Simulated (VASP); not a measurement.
**Lattice vibrations of CsPbCl3**

How does the lattice of CsPbCl3 vibrate? The start is a cell from a database of measured crystal structures.

Method: PBEsol; plane waves and PAW (Pb_d, Cs_sv, Cl), in VASP 6.6.1.

**1. The structure**

The structure is cubic, space group Pm-3m (No. 221). The conventional cell has a = 5.605 Å, b = 5.605 Å, c = 5.605 Å, α = 90.00°, β = 90.00°, γ = 90.00°. Nearest to Pb lie 6 Cl at 2.80 Å. Cs has 12 Cl at 3.96 Å nearest. Nearest to Cl lie 2 Pb at 2.80 Å and 4 Cs at 3.96 Å. Farther neighbours and most contacts between anions are not listed.

Structure file:

```cif
data_structure
_symmetry_space_group_name_H-M 'Pm-3m'
_symmetry_Int_Tables_number 221
_cell_length_a 5.6050
_cell_length_b 5.6050
_cell_length_c 5.6050
_cell_angle_alpha 90.000
_cell_angle_beta 90.000
_cell_angle_gamma 90.000
_cell_volume 176.09
loop_
_atom_site_label
_atom_site_type_symbol
_atom_site_symmetry_multiplicity
_atom_site_Wyckoff_symbol
_atom_site_fract_x
_atom_site_fract_y
_atom_site_fract_z
_atom_site_occupancy
Pb1 Pb 1 b 0.50000 0.50000 0.50000 1
Cs1 Cs 1 a 0.00000 0.00000 0.00000 1
Cl1 Cl 3 c 0.50000 0.00000 0.50000 1
```

**2. Relax the host**

Cell and atoms are relaxed first, so that later runs start from this functional's own cell.

The input, INCAR:

```
SYSTEM = CsPbCl3
PREC = Accurate
ENCUT = 350
EDIFF = 1E-06
NELM = 120
ISMEAR = 0
SIGMA = 0.05
LREAL = .FALSE.
ALGO = Normal
GGA = PS
NBANDS = 28
LORBIT = 11
LWAVE = .FALSE.
LCHARG = .FALSE.
KPAR = 4
LASPH = .TRUE.
IBRION = 2
NSW = 40
ISIF = 3
EDIFFG = -0.02
POTIM = 0.4
```

The input, POSCAR:

```
CsPbCl3
1.0
    5.6050000000      0.0000000000      0.0000000000
    0.0000000000      5.6050000000      0.0000000000
    0.0000000000      0.0000000000      5.6050000000
Pb Cs Cl
1 1 3
Direct
    0.5000000000      0.5000000000      0.5000000000
    0.0000000000      0.0000000000      0.0000000000
    0.5000000000      0.0000000000      0.5000000000
    0.0000000000      0.5000000000      0.5000000000
    0.5000000000      0.5000000000      0.0000000000
```

The input, KPOINTS:

```
Automatic mesh
0
Gamma
4 4 4
0 0 0
```

The projector-augmented-wave data sets are Pb_d, Cs_sv and Cl (PBE family, release 64).

Run with:

```bash
$ mpirun -np 4 vasp_std
```

What it wrote:

```text
[banner, memory and clock lines left out]
running    4 mpi-ranks, on    1 nodes
 distrk:  each k-point on    1 cores,    4 groups
 distr:  one band on    1 cores,    1 groups

 POSCAR found type information on POSCAR PbCsCl
 POSCAR found :  3 types and       5 ions
|                                                                             |
|               ----> ADVICE to this user running VASP <----                  |
|                                                                             |
|     You enforced a specific xc type in the INCAR file but a different       |
|     [... a line on the potential file left out ...]
|     I HOPE YOU KNOW WHAT YOU ARE DOING!                                     |
|                                                                             |

 LDA part: xc-table for (Slater+PW92), standard interpolation
 POSCAR, INCAR and KPOINTS ok, starting setup
 FFT: planning ... GRIDC
 FFT: planning ... GRID_SOFT
 FFT: planning ... GRID
 WAVECAR not read
 entering main loop
       N       E                     dE             d eps       ncg     rms          rms(c)
DAV:   1     0.358455928706E+03    0.35846E+03   -0.15602E+04   560   0.106E+03
DAV:   2     0.238544374991E+02   -0.33460E+03   -0.32040E+03   672   0.294E+02
DAV:   3    -0.175788089388E+02   -0.41433E+02   -0.41059E+02   704   0.113E+02
DAV:   4    -0.190335843426E+02   -0.14548E+01   -0.14516E+01   764   0.273E+01
DAV:   5    -0.190681993398E+02   -0.34615E-01   -0.34600E-01   752   0.306E+00    0.535E+00
DAV:   6    -0.183878761344E+02    0.68032E+00   -0.13145E+00   732   0.122E+01    0.333E+00
DAV:   7    -0.183535964057E+02    0.34280E-01   -0.50577E-01   812   0.431E+00    0.158E+00
DAV:   8    -0.183620104439E+02   -0.84140E-02   -0.65570E-02   800   0.209E+00    0.259E-01
DAV:   9    -0.183615043618E+02    0.50608E-03   -0.13719E-02   824   0.950E-01    0.123E-01
DAV:  10    -0.183618960804E+02   -0.39172E-03   -0.13951E-03   688   0.246E-01    0.391E-02
DAV:  11    -0.183619822084E+02   -0.86128E-04   -0.16685E-04   736   0.907E-02    0.109E-02
DAV:  12    -0.183619865411E+02   -0.43328E-05   -0.28184E-05   772   0.595E-02    0.501E-03
DAV:  13    -0.183619864151E+02    0.12606E-06   -0.18715E-06   604   0.115E-02
   1 F= -.18361986E+02 E0= -.18361986E+02  d E =-.183620E+02
 curvature:   0.00 expect dE= 0.000E+00 dE for cont linesearch  0.000E+00
 trial: gam= 0.00000 g(F)=  0.000E+00 g(S)=  0.841E-03 ort = 0.000E+00 (trialstep = 0.100E+01)
 search vector abs. value=  0.841E-03
 bond charge predicted
       N       E                     dE             d eps       ncg     rms          rms(c)
DAV:   1    -0.183694069294E+02   -0.74204E-02   -0.18033E-01   764   0.439E+00    0.463E-01
DAV:   2    -0.183635052024E+02    0.59017E-02   -0.12434E-02   740   0.106E+00    0.153E-01
DAV:   3    -0.183625976641E+02    0.90754E-03   -0.34877E-03   724   0.578E-01    0.731E-02
DAV:   4    -0.183625719366E+02    0.25727E-04   -0.11227E-04   848   0.809E-02    0.405E-02
DAV:   5    -0.183625613357E+02    0.10601E-04   -0.24316E-05   672   0.473E-02    0.109E-02
DAV:   6    -0.183625592399E+02    0.20958E-05   -0.27238E-06   596   0.123E-02    0.183E-03
DAV:   7    -0.183625591644E+02    0.75556E-07   -0.30861E-07   388   0.549E-03
   2 F= -.18362559E+02 E0= -.18362559E+02  d E =-.572749E-03
 trial-energy change:   -0.000573  1 .order   -0.000558   -0.000841   -0.000274
 step:   1.3958(harm=  1.4832)  dis= 0.00000  next Energy=   -18.362614 (dE=-0.628E-03)
 reached required accuracy - stopping structural energy minimisation
```

Elapsed: 17 s, on 4 MPI ranks of AMD EPYC 7R43, shared host; peak memory 0.77 GiB.

The logs omit lines about the potential files and the build; timing stands in the text.

OUTCAR, selected parts (step 2):

```text
ion  position               nearest neighbor table
   1  0.500  0.500  0.500-   3 2.80   4 2.80   5 2.80   5 2.80   3 2.80   4 2.80
   2  0.000  0.000  0.000-
   3  0.500  0.000  0.500-   1 2.80   1 2.80
   4  0.000  0.500  0.500-   1 2.80   1 2.80
   5  0.500  0.500  0.000-   1 2.80   1 2.80

  LATTYP: Found a simple cubic cell.
 ALAT       =     5.6050000000

 Subroutine GETGRP returns: Found 48 space group operations
 (whereof 48 operations were pure point group operations)

The static configuration has the point symmetry O_h .

 Found     10 irreducible k-points:

   k-points           NKPTS =     10   k-points in BZ     NKDIM =     10   number of bands    NBANDS=     28

   dimension x,y,z NGX =    36 NGY =   36 NGZ =   36
   dimension x,y,z NGXF=    72 NGYF=   72 NGZF=   72

   ENCUT  =  350.0 eV  25.72 Ry    5.07 a.u.   8.55  8.55  8.55*2*pi/ulx,y,z

   NELECT =      44.0000    total number of electrons

 k-points in reciprocal lattice and weights: Automatic mesh
   0.00000000  0.00000000  0.00000000       0.016
   0.25000000  0.00000000  0.00000000       0.094
   0.50000000  0.00000000  0.00000000       0.047
   0.25000000  0.25000000  0.00000000       0.188
   0.50000000  0.25000000  0.00000000       0.188
   0.50000000  0.50000000  0.00000000       0.047
   0.25000000  0.25000000  0.25000000       0.125
   0.50000000  0.25000000  0.25000000       0.188
   0.50000000  0.50000000  0.25000000       0.094
   0.50000000  0.50000000  0.50000000       0.016

 average (electrostatic) potential at core
       1 -95.1512       2 -49.1486       3 -93.5949       4 -93.5949       5 -93.5949

 E-fermi :   1.8734

 k-point     1 :       0.0000    0.0000    0.0000
  band No.  band energies     occupation
    ...
     18      -0.9444      2.00000
     19      -0.9444      2.00000
     20      -0.8372      2.00000
     21      -0.8372      2.00000
     22      -0.8372      2.00000
     23       4.8867      0.00000
     24       5.8921      0.00000
     25       5.8921      0.00000
     26       6.7912      0.00000
     27       6.7912      0.00000
    ...

 k-point     2 :       0.2500    0.0000    0.0000
  band No.  band energies     occupation
    ...
     18      -0.9959      2.00000
     19      -0.9959      2.00000
     20      -0.8931      2.00000
     21      -0.8931      2.00000
     22      -0.7492      2.00000
     23       5.3965      0.00000
     24       6.2093      0.00000
     25       6.3036      0.00000
     26       6.4369      0.00000
     27       6.9113      0.00000
    ...

 k-point     3 :       0.5000    0.0000    0.0000
  band No.  band energies     occupation
    ...
     18      -1.0472      2.00000
     19      -1.0472      2.00000
     20      -0.9493      2.00000
     21      -0.9493      2.00000
     22      -0.0163      2.00000
     23       4.5871      0.00000
     24       6.2693      0.00000
     25       6.8162      0.00000
     26       6.9087      0.00000
     27       6.9087      0.00000
    ...

  Total        0.0621052      0.0621052      0.0621052      0.0000000      0.0000000     -0.0000000
  in kB        0.5625948      0.5625948      0.5625948      0.0000000      0.0000000     -0.0000000
  external PRESSURE =       0.5625948 kB  Pullay stress =       0.0000000 kB

  energy-cutoff  :      350.00
  volume of cell :      176.87
      direct lattice vectors                 reciprocal lattice vectors
     5.613247044  0.000000000 -0.000000000     0.178150007 -0.000000000 -0.000000000
     0.000000000  5.613247044 -0.000000000    -0.000000000  0.178150007 -0.000000000
     0.000000000  0.000000000  5.613247044     0.000000000  0.000000000  0.178150007

 POSITION                                       TOTAL-FORCE (eV/Angst)
 -----------------------------------------------------------------------------------
      2.80662      2.80662      2.80662         0.000000      0.000000      0.000000
      0.00000      0.00000      0.00000        -0.000000     -0.000000      0.000000
      2.80662      0.00000      2.80662        -0.000000     -0.000000      0.000000
      0.00000      2.80662      2.80662         0.000000     -0.000000      0.000000
      2.80662      2.80662     -0.00000        -0.000000     -0.000000      0.000000
 -----------------------------------------------------------------------------------
    total drift:                                0.000000      0.000000      0.000000

  FREE ENERGIE OF THE ION-ELECTRON SYSTEM (eV)
  ---------------------------------------------------
  free  energy   TOTEN  =       -18.3625591644 eV

  energy  without entropy=      -18.3625591644  energy(sigma->0) =      -18.36255916

 reached required accuracy - stopping structural energy minimisation

 total charge
# of ion       s       p       d       tot
------------------------------------------
    1        1.509   0.445   9.857  11.811
    2        1.849   4.703   0.012   6.564
    3        1.590   3.497   0.000   5.087
    4        1.590   3.497   0.000   5.087
    5        1.590   3.497   0.000   5.087
--------------------------------------------------
tot          8.127  15.639   9.869  33.635

[... 3 further parts left out ...]
```

The gap is read on the k-mesh alone, so it is an upper bound where the band edges lie off the mesh. The PAW data sets were made with PBE, which is usual practice but a small mismatch for other functionals. The run keeps the 48 symmetry operations of its start, so it cannot find a distortion of lower symmetry.

Step by step:

```
step  energy less that of the first step (eV)  largest force (eV/Å)  pressure (GPa)  volume (Å³)
   1                                   0.0000                0.0000            0.17       176.09
   2                                  -0.0006                0.0000            0.06       176.87
```

```csv
"conventional cell, symmetrised",before,after,change
a (Å),5.605,5.613,+0.1 %
b (Å),5.605,5.613,+0.1 %
c (Å),5.605,5.613,+0.1 %
volume (Å³/atom),35.22,35.37,+0.4 %
```

The relaxed structure:

```cif
data_structure
_symmetry_space_group_name_H-M 'P 1'
_symmetry_Int_Tables_number 1
_cell_length_a 5.6132
_cell_length_b 5.6132
_cell_length_c 5.6132
_cell_angle_alpha 90.000
_cell_angle_beta 90.000
_cell_angle_gamma 90.000
_cell_volume 176.87
loop_
_atom_site_label
_atom_site_type_symbol
_atom_site_fract_x
_atom_site_fract_y
_atom_site_fract_z
_atom_site_occupancy
Pb1 Pb 0.50000 0.50000 0.50000 1
Cs2 Cs 0.00000 0.00000 0.00000 1
Cl3 Cl 0.50000 0.00000 0.50000 1
Cl4 Cl 0.00000 0.50000 0.50000 1
Cl5 Cl 0.50000 0.50000 0.00000 1
```

This step gave:

| Item | Value |
| --- | --- |
| electronic cycles | 20 |
| electrons | 44 |
| free energy (TOTEN) | -18.36 eV |
| Fermi energy | 1.873 eV |
| pressure | 0.05626 GPa |
| metallic | no |
| gap on the k-mesh | 1.821 eV |
| least direct gap on the k-mesh | 1.821 eV |

The run ended after 2 ionic steps, 0.001 eV below its first step, once forces and stress met EDIFFG = -0.02.

(Part 1 of 4 ends here.)

[Lines on the potential files, build, host, timing and source positions are cut from VASP's logs without a mark.]

[Logs are printed without paths, hosts, clocks, repeated set-up lines and the standing remarks that a program may print on its own settings, such as how far it seeks lower states.]

[Hosts, paths, dates, database ids (printed as entryN), source tags and the programs' standing remarks are cut or masked in the printed files.]

[Runs that stopped without an error message from VASP are left out.]
